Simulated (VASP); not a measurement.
# Gap, carriers and strain in WN2 (P-6m2), part 2 of 3

Aim: the gap of WN2, the masses at its band edges and their response to strain. The start is a computed cell from the Materials Project.

VASP 6.6.1, plane waves and PAW; the level of theory is named at each step.

So far, least gap on mesh and path (eV): step 3 (bands on a dense mesh, LDA) 1.16; step 5 (bands with spin-orbit coupling, LDA, spin-orbit coupling) 0.842.

## (8) Bands on the mesh of the strain series

The unstrained gap is taken on the mesh of the strained cells, so that mesh errors cancel.

File INCAR:

```
SYSTEM = WN2
PREC = Accurate
ENCUT = 520
EDIFF = 1E-06
NELM = 100
ISMEAR = 0
SIGMA = 0.02
LREAL = .FALSE.
ALGO = Normal
GGA = CA
NBANDS = 21
LASPH = .TRUE.
LORBIT = 11
LWAVE = .FALSE.
LCHARG = .FALSE.
KPAR = 4
ISIF = 2
```

File POSCAR:

```
WN2
1.0
    2.9164120520      0.0000000000      0.0000000000
   -1.4582060260      2.5256869250      0.0000000000
    0.0000000000      0.0000000000      3.9011090000
W N
1 2
Direct
    0.6666666670      0.3333333330      0.5000000000
    0.0000000000      0.0000000000      0.8186871554
    0.0000000000      0.0000000000      0.1813128446
```

File KPOINTS:

```
Automatic mesh
0
Gamma
10 10 8
0 0 0
```

File KPOINTS_OPT:

```
Line mode
16
Line-mode
Reciprocal
  0.00000000   0.00000000   0.00000000 GAMMA
  0.50000000   0.00000000   0.00000000 M

  0.50000000   0.00000000   0.00000000 M
  0.33333333   0.33333333   0.00000000 K

  0.33333333   0.33333333   0.00000000 K
  0.00000000   0.00000000   0.00000000 GAMMA

  0.00000000   0.00000000   0.00000000 GAMMA
  0.00000000   0.00000000   0.50000000 A

  0.00000000   0.00000000   0.50000000 A
  0.50000000   0.00000000   0.50000000 L

  0.50000000   0.00000000   0.50000000 L
  0.33333333   0.33333333   0.50000000 H

  0.33333333   0.33333333   0.50000000 H
  0.00000000   0.00000000   0.50000000 A

  0.50000000   0.00000000   0.50000000 L
  0.50000000   0.00000000   0.00000000 M

  0.33333333   0.33333333   0.00000000 K
  0.33333333   0.33333333   0.50000000 H
```

The projector-augmented-wave data sets are W and N (LDA family, release 64).

Launch:

```console
$ mpirun -np 4 vasp_std
```

Wall time 22 s (4 MPI ranks of Intel Xeon Platinum 8488C (Sapphire Rapids), shared host); peak memory 0.73 GiB; 82 s of CPU time.

This step gave:

```yaml
scf_cycles: 12
bands: 21
irreducible_k_points: 70
free_energy_toten: -33.99 eV
fermi_energy: 7.949 eV
pressure: -11.75 GPa
least_gap_on_mesh_and_path: 1.154 eV
least_direct_gap_on_mesh_and_path: 1.432 eV
valence_top_at_k: 0.3333, 0.3333, 0.5
conduction_bottom_at_k: 0.2667, 0.2667, 0.5
least_direct_gap_at_k: 0.3, 0.3, 0.5
```

The electronic bands at the labelled points (eV, zero at the valence-band top; v1 is the highest filled band, c1 the lowest empty one):

```csv
point,v4,v3,v2,v1,c1,c2,c3,c4
Γ,-6.09,-2.09,-2.09,-1.23,1.28,1.28,3.64,4.26
0.53 of the way,-5.39,-3.24,-2.56,-2.43,1.92,2.20,4.51,6.05
M,-4.98,-3.92,-3.10,-2.30,3.12,3.29,5.35,7.25
0.47 of the way,-5.84,-5.23,-2.00,-1.64,2.19,4.12,4.96,7.57
K,-7.11,-5.98,-1.44,-0.75,1.25,4.65,4.72,7.88
0.53 of the way,-5.55,-3.80,-2.44,-1.93,1.84,2.37,4.32,6.17
Γ,-6.09,-2.09,-2.09,-1.23,1.28,1.28,3.64,4.26
0.47 of the way,-5.79,-3.06,-3.06,-1.69,2.05,2.05,3.89,4.22
A,-5.01,-4.39,-4.39,-3.24,2.41,2.41,4.58,4.58
0.53 of the way,-5.92,-5.65,-2.74,-1.89,2.45,3.33,3.75,4.13
L,-6.49,-5.52,-1.98,-1.04,3.76,3.77,4.16,4.56
0.47 of the way,-6.12,-5.11,-2.32,-0.71,2.14,3.28,4.37,4.81
H,-6.17,-3.74,-3.67,0.00,1.64,1.81,4.26,5.56
0.53 of the way,-5.60,-5.40,-2.85,-1.80,2.26,3.30,3.87,4.23
A,-5.01,-4.39,-4.39,-3.24,2.41,2.41,4.58,4.58
jump to L,-6.49,-5.52,-1.98,-1.04,3.76,3.77,4.16,4.56
0.47 of the way,-6.14,-3.95,-2.18,-2.15,3.42,3.46,4.79,5.94
M,-4.98,-3.92,-3.10,-2.30,3.12,3.29,5.35,7.25
jump to K,-7.11,-5.98,-1.44,-0.75,1.25,4.65,4.72,7.88
0.47 of the way,-7.44,-4.59,-1.91,-1.03,1.48,3.02,5.45,6.27
H,-6.17,-3.74,-3.67,0.00,1.64,1.81,4.26,5.56
```

Of the projections kept (W, N), the largest for each band there; the rest of the weight can lie on other orbitals:

```csv
point,v4,v3,v2,v1,c1,c2,c3,c4
Γ,N 0.51,W 0.54,W 0.54,W 0.82,W 0.70,W 0.70,N 0.59,W 0.62
M,N 0.84,W 0.61,N 0.61,W 0.87,W 0.86,W 0.99,W 0.62,W 0.55
K,N 0.70,W 0.66,W 0.89,N 0.77,W 0.91,W 0.78,W 0.82,W 0.50
Γ,N 0.51,W 0.54,W 0.54,W 0.82,W 0.70,W 0.70,N 0.59,W 0.62
A,N 0.72,W 0.73,W 0.73,W 0.85,W 0.87,W 0.87,N 0.57,N 0.57
L,N 0.81,W 0.63,W 0.81,N 0.69,W 0.87,W 0.93,W 0.67,W 0.78
```

For the least gap on mesh and path, step 3 gave 1.16 eV; this run, with k-mesh 10×10×8 and points per path segment 16, gives 1.15 eV.

## (9) Strained cell, atoms relaxed, strain hydrostatic -0.5 %

Strain can move atoms inside the cell where symmetry leaves them free, so a relaxation comes before the gap is read.

INCAR, as its differences from that of step 8:

```diff
@@ -10,3 +10,3 @@
 GGA = CA
-NBANDS = 21
+NBANDS = 14
 LASPH = .TRUE.
@@ -16,2 +16,5 @@
 KPAR = 4
+IBRION = 2
+NSW = 30
 ISIF = 2
+EDIFFG = -0.003
```

File POSCAR:

```
WN2
1.0
    2.9018299917      0.0000000000      0.0000000000
   -1.4509149959      2.5130584904      0.0000000000
    0.0000000000      0.0000000000      3.8816034550
W N
1 2
Direct
    0.6666666670      0.3333333330      0.5000000000
    0.0000000000      0.0000000000      0.8186871554
    0.0000000000      0.0000000000      0.1813128446
```

KPOINTS is that of step 8.

Launch:

```console
$ mpirun -np 4 vasp_std
```

The job ended after 15 s (4 MPI ranks; peak memory 0.61 GiB; 54 s of CPU time).

Hardly anything moved in the relaxation; the energy changed by under 0.2 meV an atom.

Numbers from this step:

- SCF cycles: 22
- bands: 14
- free energy (TOTEN): -34.01 eV
- Fermi energy: 8.05 eV
- pressure: -6.060 GPa
- valence top at k: 0.3, 0.3, 0.5
- conduction bottom at k: 0, 0, 0
- gap on the k-mesh: 1.425 eV
- least direct gap on the k-mesh: 1.486 eV

## (10) Bands of the strained cell, strain hydrostatic -0.5 %

The gap is read at the strained, relaxed geometry.

INCAR, as its differences from that of step 9:

```diff
@@ -10,3 +10,3 @@
 GGA = CA
-NBANDS = 14
+NBANDS = 21
 LASPH = .TRUE.
@@ -16,5 +16,2 @@
 KPAR = 4
-IBRION = 2
-NSW = 30
 ISIF = 2
-EDIFFG = -0.003
```

File POSCAR:

```
WN2
1.0
    2.9018299917      0.0000000000      0.0000000000
   -1.4509149959      2.5130584904      0.0000000000
    0.0000000000      0.0000000000      3.8816034550
W N
1 2
Direct
    0.6666666670      0.3333333330      0.5000000000
    0.0000000000      0.0000000000      0.8189649801
    0.0000000000      0.0000000000      0.1810350199
```

KPOINTS is that of step 9.

KPOINTS_OPT is that of step 8.

Launch:

```console
$ mpirun -np 4 vasp_std
```

Wall time 17 s (4 MPI ranks); peak memory 0.72 GiB; 65 s of CPU time.

This step gave:

```yaml
scf_cycles: 12
bands: 21
fermi_energy: 8.166 eV
pressure: -6.063 GPa
least_gap_on_mesh_and_path: 1.203 eV
least_direct_gap_on_mesh_and_path: 1.486 eV
valence_top_at_k: 0.3333, 0.3333, 0.5
conduction_bottom_at_k: 0.2667, 0.2667, 0.5
```

Electronic bands along the path, in eV, zero at the valence-band top; v1 is the highest filled band, c1 the lowest empty one:

```csv
point,v4,v3,v2,v1,c1,c2,c3,c4
Γ,-6.20,-2.13,-2.13,-1.28,1.27,1.27,3.67,4.32
0.53 of the way,-5.49,-3.29,-2.59,-2.49,1.94,2.22,4.60,6.15
M,-5.08,-3.99,-3.14,-2.35,3.17,3.36,5.49,7.39
0.53 of the way,-6.16,-5.50,-1.97,-1.44,2.06,4.33,5.03,7.77
K,-7.24,-6.09,-1.48,-0.75,1.26,4.80,4.81,8.03
0.53 of the way,-5.65,-3.86,-2.51,-1.95,1.85,2.40,4.41,6.27
Γ,-6.20,-2.13,-2.13,-1.28,1.27,1.27,3.67,4.32
0.47 of the way,-5.90,-3.12,-3.12,-1.74,2.07,2.07,3.93,4.27
A,-5.11,-4.46,-4.46,-3.28,2.43,2.43,4.66,4.66
0.53 of the way,-6.02,-5.73,-2.78,-1.92,2.52,3.38,3.80,4.20
L,-6.60,-5.58,-2.01,-1.04,3.85,3.85,4.21,4.63
0.53 of the way,-6.22,-5.04,-2.47,-0.62,1.98,3.19,4.39,5.04
H,-6.28,-3.78,-3.72,0.00,1.72,1.84,4.31,5.69
0.53 of the way,-5.68,-5.50,-2.89,-1.83,2.32,3.35,3.93,4.30
A,-5.11,-4.46,-4.46,-3.28,2.43,2.43,4.66,4.66
jump to L,-6.60,-5.58,-2.01,-1.04,3.85,3.85,4.21,4.63
0.47 of the way,-6.26,-4.00,-2.23,-2.18,3.49,3.54,4.89,6.04
M,-5.08,-3.99,-3.14,-2.35,3.17,3.36,5.49,7.39
jump to K,-7.24,-6.09,-1.48,-0.75,1.26,4.80,4.81,8.03
0.47 of the way,-7.56,-4.66,-1.93,-1.06,1.50,3.11,5.58,6.37
H,-6.28,-3.78,-3.72,0.00,1.72,1.84,4.31,5.69
```

Of the projections kept (W, N), the largest for each band there; the rest of the weight can lie on other orbitals:

```csv
point,v4,v3,v2,v1,c1,c2,c3,c4
Γ,N 0.51,W 0.54,W 0.54,W 0.82,W 0.70,W 0.70,N 0.59,W 0.62
M,N 0.84,W 0.61,N 0.61,W 0.87,W 0.86,W 0.99,W 0.62,W 0.55
K,N 0.70,W 0.66,W 0.89,N 0.76,W 0.91,W 0.78,W 0.82,W 0.50
Γ,N 0.51,W 0.54,W 0.54,W 0.82,W 0.70,W 0.70,N 0.59,W 0.62
A,N 0.73,W 0.73,W 0.73,W 0.86,W 0.87,W 0.87,N 0.58,N 0.58
L,N 0.81,W 0.63,W 0.81,N 0.68,W 0.93,W 0.87,W 0.67,W 0.78
```

Between step 8 and this run (strain hydrostatic -0.5 %) the value for the least gap on mesh and path moves from 1.15 eV to 1.20 eV.

## (11) Strained cell, atoms relaxed, strain hydrostatic 0.5 %

INCAR, as its differences from that of step 10:

```diff
@@ -10,3 +10,3 @@
 GGA = CA
-NBANDS = 21
+NBANDS = 14
 LASPH = .TRUE.
@@ -16,2 +16,5 @@
 KPAR = 4
+IBRION = 2
+NSW = 30
 ISIF = 2
+EDIFFG = -0.003
```

File POSCAR:

```
WN2
1.0
    2.9309941123      0.0000000000      0.0000000000
   -1.4654970561      2.5383153596      0.0000000000
    0.0000000000      0.0000000000      3.9206145450
W N
1 2
Direct
    0.6666666670      0.3333333330      0.5000000000
    0.0000000000      0.0000000000      0.8186871554
    0.0000000000      0.0000000000      0.1813128446
```

KPOINTS is that of step 10.

Launch:

```console
$ mpirun -np 4 vasp_std
```

Wall time 15 s (4 MPI ranks); peak memory 0.59 GiB; 55 s of CPU time.

Hardly anything moved in the relaxation; the energy changed by under 0.2 meV an atom.

## (12) Bands of the strained cell, strain hydrostatic 0.5 %

INCAR, as its differences from that of step 11:

```diff
@@ -10,3 +10,3 @@
 GGA = CA
-NBANDS = 14
+NBANDS = 21
 LASPH = .TRUE.
@@ -16,5 +16,2 @@
 KPAR = 4
-IBRION = 2
-NSW = 30
 ISIF = 2
-EDIFFG = -0.003
```

File POSCAR:

```
WN2
1.0
    2.9309941123      0.0000000000      0.0000000000
   -1.4654970561      2.5383153596      0.0000000000
    0.0000000000      0.0000000000      3.9206145450
W N
1 2
Direct
    0.6666666670      0.3333333330      0.5000000000
    0.0000000000      0.0000000000      0.8183885083
    0.0000000000      0.0000000000      0.1816114917
```

KPOINTS is that of step 11.

KPOINTS_OPT is that of step 10.

Launch:

```console
$ mpirun -np 4 vasp_std
```

It took 21 s on 4 MPI ranks; peak memory 0.71 GiB.

The run ends at a pressure of -17.03 GPa, with forces up to 5.8e-4 eV/Å.

## (13) Strained cell, atoms relaxed, strain along x -0.5 %

INCAR, as its differences from that of step 12:

```diff
@@ -10,3 +10,3 @@
 GGA = CA
-NBANDS = 21
+NBANDS = 14
 LASPH = .TRUE.
@@ -16,2 +16,5 @@
 KPAR = 4
+IBRION = 2
+NSW = 30
 ISIF = 2
+EDIFFG = -0.003
```

File POSCAR:

```
WN2
1.0
    2.9018299917      0.0000000000      0.0000000000
   -1.4509149959      2.5256869250      0.0000000000
    0.0000000000      0.0000000000      3.9011090000
W N
1 2
Direct
    0.6666666670      0.3333333330      0.5000000000
    0.0000000000      0.0000000000      0.8186871554
    0.0000000000      0.0000000000      0.1813128446
```

KPOINTS is that of step 12.

Launch:

```console
$ mpirun -np 4 vasp_std
```

Run time: 41 s. Hardware: 4 MPI ranks; peak memory 0.72 GiB.

The run keeps the 4 symmetry operations of its start, so it cannot find a distortion of lower symmetry.

No atom moved by 0.005 Å in the relaxation.

## (14) Bands of the strained cell, strain along x -0.5 %

INCAR, as its differences from that of step 13:

```diff
@@ -10,3 +10,3 @@
 GGA = CA
-NBANDS = 14
+NBANDS = 21
 LASPH = .TRUE.
@@ -16,5 +16,2 @@
 KPAR = 4
-IBRION = 2
-NSW = 30
 ISIF = 2
-EDIFFG = -0.003
```

File POSCAR:

```
WN2
1.0
    2.9018299917      0.0000000000      0.0000000000
   -1.4509149959      2.5256869250      0.0000000000
    0.0000000000      0.0000000000      3.9011090000
W N
1 2
Direct
    0.6667863564      0.3335727119      0.5000000000
    0.9999401553      0.9998803106      0.8189519169
    0.9999401553      0.9998803106      0.1810480831
```

KPOINTS is that of step 13.

File KPOINTS_OPT:

```
Line mode
16
Line-mode
Reciprocal
  0.00000000   0.00000000   0.00000000 GAMMA
 -0.66500417   0.33250208   0.00000000 X

 -0.66500417   0.33250208   0.00000000 X
 -0.50000000   0.00000000   0.00000000 S

 -0.50000000   0.00000000   0.00000000 S
 -0.50000000   0.00000000   0.50000000 R

 -0.50000000   0.00000000   0.50000000 R
 -0.66500417   0.33250208   0.50000000 A

 -0.66500417   0.33250208   0.50000000 A
  0.00000000   0.00000000   0.50000000 Z

  0.00000000   0.00000000   0.50000000 Z
  0.00000000   0.00000000   0.00000000 GAMMA

  0.00000000   0.00000000   0.00000000 GAMMA
  0.00000000  -0.50000000   0.00000000 Y

  0.00000000  -0.50000000   0.00000000 Y
 -0.33499583  -0.33250208   0.00000000 X1

 -0.33499583  -0.33250208   0.00000000 X1
 -0.33499583  -0.33250208   0.50000000 A1

 -0.33499583  -0.33250208   0.50000000 A1
  0.00000000  -0.50000000   0.50000000 T

  0.00000000  -0.50000000   0.50000000 T
  0.00000000  -0.50000000   0.00000000 Y

  0.00000000   0.00000000   0.50000000 Z
  0.00000000  -0.50000000   0.50000000 T
```

Launch:

```console
$ mpirun -np 4 vasp_std
```

Elapsed: 30 s, on 4 MPI ranks; peak memory 0.99 GiB.

Within 0.02 Å the cell has space group P-6m2; at a tight tolerance a small distortion makes it Amm2.

## (15) Strained cell, atoms relaxed, strain along x 0.5 %

INCAR, as its differences from that of step 14:

```diff
@@ -10,3 +10,3 @@
 GGA = CA
-NBANDS = 21
+NBANDS = 14
 LASPH = .TRUE.
@@ -16,2 +16,5 @@
 KPAR = 4
+IBRION = 2
+NSW = 30
 ISIF = 2
+EDIFFG = -0.003
```

File POSCAR:

```
WN2
1.0
    2.9309941123      0.0000000000      0.0000000000
   -1.4654970561      2.5256869250      0.0000000000
    0.0000000000      0.0000000000      3.9011090000
W N
1 2
Direct
    0.6666666670      0.3333333330      0.5000000000
    0.0000000000      0.0000000000      0.8186871554
    0.0000000000      0.0000000000      0.1813128446
```

KPOINTS is that of step 14.

Launch:

```console
$ mpirun -np 4 vasp_std
```

The job ended after 40 s (4 MPI ranks; peak memory 0.72 GiB).

No atom moved by 0.005 Å in the relaxation.

## (16) Bands of the strained cell, strain along x 0.5 %

INCAR, as its differences from that of step 15:

```diff
@@ -10,3 +10,3 @@
 GGA = CA
-NBANDS = 14
+NBANDS = 21
 LASPH = .TRUE.
@@ -16,5 +16,2 @@
 KPAR = 4
-IBRION = 2
-NSW = 30
 ISIF = 2
-EDIFFG = -0.003
```

File POSCAR:

```
WN2
1.0
    2.9309941123      0.0000000000      0.0000000000
   -1.4654970561      2.5256869250      0.0000000000
    0.0000000000      0.0000000000      3.9011090000
W N
1 2
Direct
    0.6665526135      0.3331052260      0.5000000000
    0.0000570267      0.0001140535      0.8184229785
    0.0000570267      0.0001140535      0.1815770215
```

KPOINTS is that of step 15.

File KPOINTS_OPT:

```
Line mode
16
Line-mode
Reciprocal
  0.00000000   0.00000000   0.00000000 GAMMA
  0.66833750  -0.33416875   0.00000000 X

  0.66833750  -0.33416875   0.00000000 X
  0.50000000   0.00000000   0.00000000 S

  0.50000000   0.00000000   0.00000000 S
  0.50000000   0.00000000   0.50000000 R

  0.50000000   0.00000000   0.50000000 R
  0.66833750  -0.33416875   0.50000000 A

  0.66833750  -0.33416875   0.50000000 A
  0.00000000   0.00000000   0.50000000 Z

  0.00000000   0.00000000   0.50000000 Z
  0.00000000   0.00000000   0.00000000 GAMMA

  0.00000000   0.00000000   0.00000000 GAMMA
  0.00000000   0.50000000   0.00000000 Y

  0.00000000   0.50000000   0.00000000 Y
  0.33166250   0.33416875   0.00000000 X1

  0.33166250   0.33416875   0.00000000 X1
  0.33166250   0.33416875   0.50000000 A1

  0.33166250   0.33416875   0.50000000 A1
  0.00000000   0.50000000   0.50000000 T

  0.00000000   0.50000000   0.50000000 T
  0.00000000   0.50000000   0.00000000 Y

  0.00000000   0.00000000   0.50000000 Z
  0.00000000   0.50000000   0.50000000 T
```

Launch:

```console
$ mpirun -np 4 vasp_std
```

Wall time 34 s (4 MPI ranks); peak memory 1 GiB.

The run ends at a pressure of -13.32 GPa, with forces up to 8.4e-4 eV/Å.

## (17) Strained cell, atoms relaxed

INCAR, as its differences from that of step 16:

```diff
@@ -10,3 +10,3 @@
 GGA = CA
-NBANDS = 21
+NBANDS = 14
 LASPH = .TRUE.
@@ -16,2 +16,5 @@
 KPAR = 4
+IBRION = 2
+NSW = 30
 ISIF = 2
+EDIFFG = -0.003
```

File POSCAR:

```
WN2
1.0
    2.9164120520      0.0000000000      0.0000000000
   -1.4582060260      2.5130584904      0.0000000000
    0.0000000000      0.0000000000      3.9011090000
W N
1 2
Direct
    0.6666666670      0.3333333330      0.5000000000
    0.0000000000      0.0000000000      0.8186871554
    0.0000000000      0.0000000000      0.1813128446
```

KPOINTS is that of step 16.

Launch:

```console
$ mpirun -np 4 vasp_std
```

It took 37 s on 4 MPI ranks; peak memory 0.72 GiB; 2.3 min of CPU time.

## (18) Bands of the strained cell

INCAR, as its differences from that of step 17:

```diff
@@ -10,3 +10,3 @@
 GGA = CA
-NBANDS = 14
+NBANDS = 21
 LASPH = .TRUE.
@@ -16,5 +16,2 @@
 KPAR = 4
-IBRION = 2
-NSW = 30
 ISIF = 2
-EDIFFG = -0.003
```

File POSCAR:

```
WN2
1.0
    2.9164120520      0.0000000000      0.0000000000
   -1.4582060260      2.5130584904      0.0000000000
    0.0000000000      0.0000000000      3.9011090000
W N
1 2
Direct
    0.6665431213      0.3330862415      0.5000000000
    0.0000617729      0.0001235457      0.8189518164
    0.0000617729      0.0001235457      0.1810481836
```

KPOINTS is that of step 17.

File KPOINTS_OPT:

```
Line mode
16
Line-mode
Reciprocal
  0.00000000   0.00000000   0.00000000 GAMMA
  0.66834592  -0.33417296   0.00000000 X

  0.66834592  -0.33417296   0.00000000 X
  0.50000000   0.00000000   0.00000000 S

  0.50000000   0.00000000   0.00000000 S
  0.50000000   0.00000000   0.50000000 R

  0.50000000   0.00000000   0.50000000 R
  0.66834592  -0.33417296   0.50000000 A

  0.66834592  -0.33417296   0.50000000 A
  0.00000000   0.00000000   0.50000000 Z

  0.00000000   0.00000000   0.50000000 Z
  0.00000000   0.00000000   0.00000000 GAMMA

  0.00000000   0.00000000   0.00000000 GAMMA
  0.00000000   0.50000000   0.00000000 Y

  0.00000000   0.50000000   0.00000000 Y
  0.33165408   0.33417296   0.00000000 X1

  0.33165408   0.33417296   0.00000000 X1
  0.33165408   0.33417296   0.50000000 A1

  0.33165408   0.33417296   0.50000000 A1
  0.00000000   0.50000000   0.50000000 T

  0.00000000   0.50000000   0.50000000 T
  0.00000000   0.50000000   0.00000000 Y

  0.00000000   0.00000000   0.50000000 Z
  0.00000000   0.50000000   0.50000000 T
```

Launch:

```console
$ mpirun -np 4 vasp_std
```

Elapsed: 35 s, on 4 MPI ranks; peak memory 0.98 GiB.

The electronic bands at the labelled points (eV, zero at the valence-band top; v1 is the highest filled band, c1 the lowest empty one):

```csv
point,v4,v3,v2,v1,c1,c2,c3,c4
Γ,-6.08,-2.11,-2.09,-1.26,1.22,1.30,3.67,4.26
0.47 of the way,-5.56,-3.83,-2.47,-1.92,1.84,2.38,4.36,6.19
X,-7.15,-6.03,-1.45,-0.76,1.27,4.68,4.74,7.91
0.47 of the way,-6.07,-5.44,-1.94,-1.43,2.05,4.27,4.92,7.66
S,-4.99,-3.92,-3.12,-2.34,3.14,3.33,5.37,7.28
0.53 of the way,-6.15,-3.98,-2.23,-2.14,3.43,3.52,4.81,5.96
R,-6.54,-5.56,-2.03,-1.02,3.76,3.84,4.18,4.58
0.47 of the way,-6.16,-5.14,-2.35,-0.71,2.15,3.31,4.37,4.85
A,-6.20,-3.77,-3.69,0.00,1.64,1.83,4.25,5.61
0.47 of the way,-5.67,-5.54,-2.48,-1.60,1.86,3.60,4.15,4.23
Z,-5.02,-4.44,-4.37,-3.29,2.40,2.43,4.56,4.61
0.47 of the way,-5.70,-3.30,-3.26,-1.91,2.14,2.19,4.03,4.23
Γ,-6.08,-2.11,-2.09,-1.26,1.22,1.30,3.67,4.26
0.47 of the way,-5.54,-3.09,-2.46,-2.32,1.71,2.04,4.40,5.77
Y,-5.02,-3.97,-3.14,-2.30,3.15,3.34,5.38,7.29
0.47 of the way,-5.87,-5.27,-2.01,-1.68,2.23,4.16,5.00,7.60
X1,-7.15,-6.03,-1.45,-0.76,1.27,4.68,4.74,7.91
0.47 of the way,-7.47,-4.62,-1.93,-1.04,1.50,3.02,5.49,6.28
A1,-6.20,-3.77,-3.69,0.00,1.64,1.83,4.25,5.61
0.47 of the way,-6.15,-5.01,-2.45,-0.63,1.96,3.15,4.34,4.96
T,-6.53,-5.53,-2.00,-1.04,3.80,3.82,4.15,4.57
0.53 of the way,-6.06,-3.77,-2.44,-2.24,3.43,3.44,4.92,6.22
Y,-5.02,-3.97,-3.14,-2.30,3.15,3.34,5.38,7.29
jump to Z,-5.02,-4.44,-4.37,-3.29,2.40,2.43,4.56,4.61
0.47 of the way,-5.79,-5.53,-3.11,-2.16,2.75,3.14,3.53,4.20
T,-6.53,-5.53,-2.00,-1.04,3.80,3.82,4.15,4.57
```

Of the projections kept (W, N), the largest for each band there; the rest of the weight can lie on other orbitals:

```csv
point,v4,v3,v2,v1,c1,c2,c3,c4
Γ,N 0.51,W 0.54,W 0.54,W 0.82,W 0.70,W 0.70,N 0.59,W 0.62
X,N 0.70,W 0.66,W 0.89,N 0.76,W 0.91,W 0.77,W 0.82,W 0.50
S,N 0.85,W 0.61,N 0.61,W 0.87,W 0.87,W 0.99,W 0.62,W 0.55
R,N 0.80,W 0.63,W 0.81,N 0.69,W 0.90,W 0.90,W 0.67,W 0.78
A,N 0.79,W 0.51,W 0.70,W 0.60,W 0.67,W 0.96,W 0.77,W 0.74
Z,N 0.73,W 0.73,W 0.73,W 0.86,W 0.87,W 0.87,N 0.58,N 0.57
```

On this path the gap is indirect, 1.16 eV, with the valence top at A and the conduction bottom between A and Z. The least direct gap is 1.47 eV.

(Part 2 of 3 ends here.)

[Lines on the potential files, build, host, timing and source positions are cut from VASP's logs without a mark.]

[Logs are printed without paths, hosts, clocks, repeated set-up lines and the standing remarks that a program may print on its own settings, such as how far it seeks lower states.]

[Hosts, paths, dates, database ids (printed as entryN), source tags and the programs' standing remarks are cut or masked in the printed files.]

[In band tables of VASP the shares of atoms and orbitals are scaled to a sum of 1 inside the atoms' spheres.]

[Gaps and slopes under strain along one axis are those of the sampled path and mesh points; where strain splits equal valleys, another of them can be the edge.]
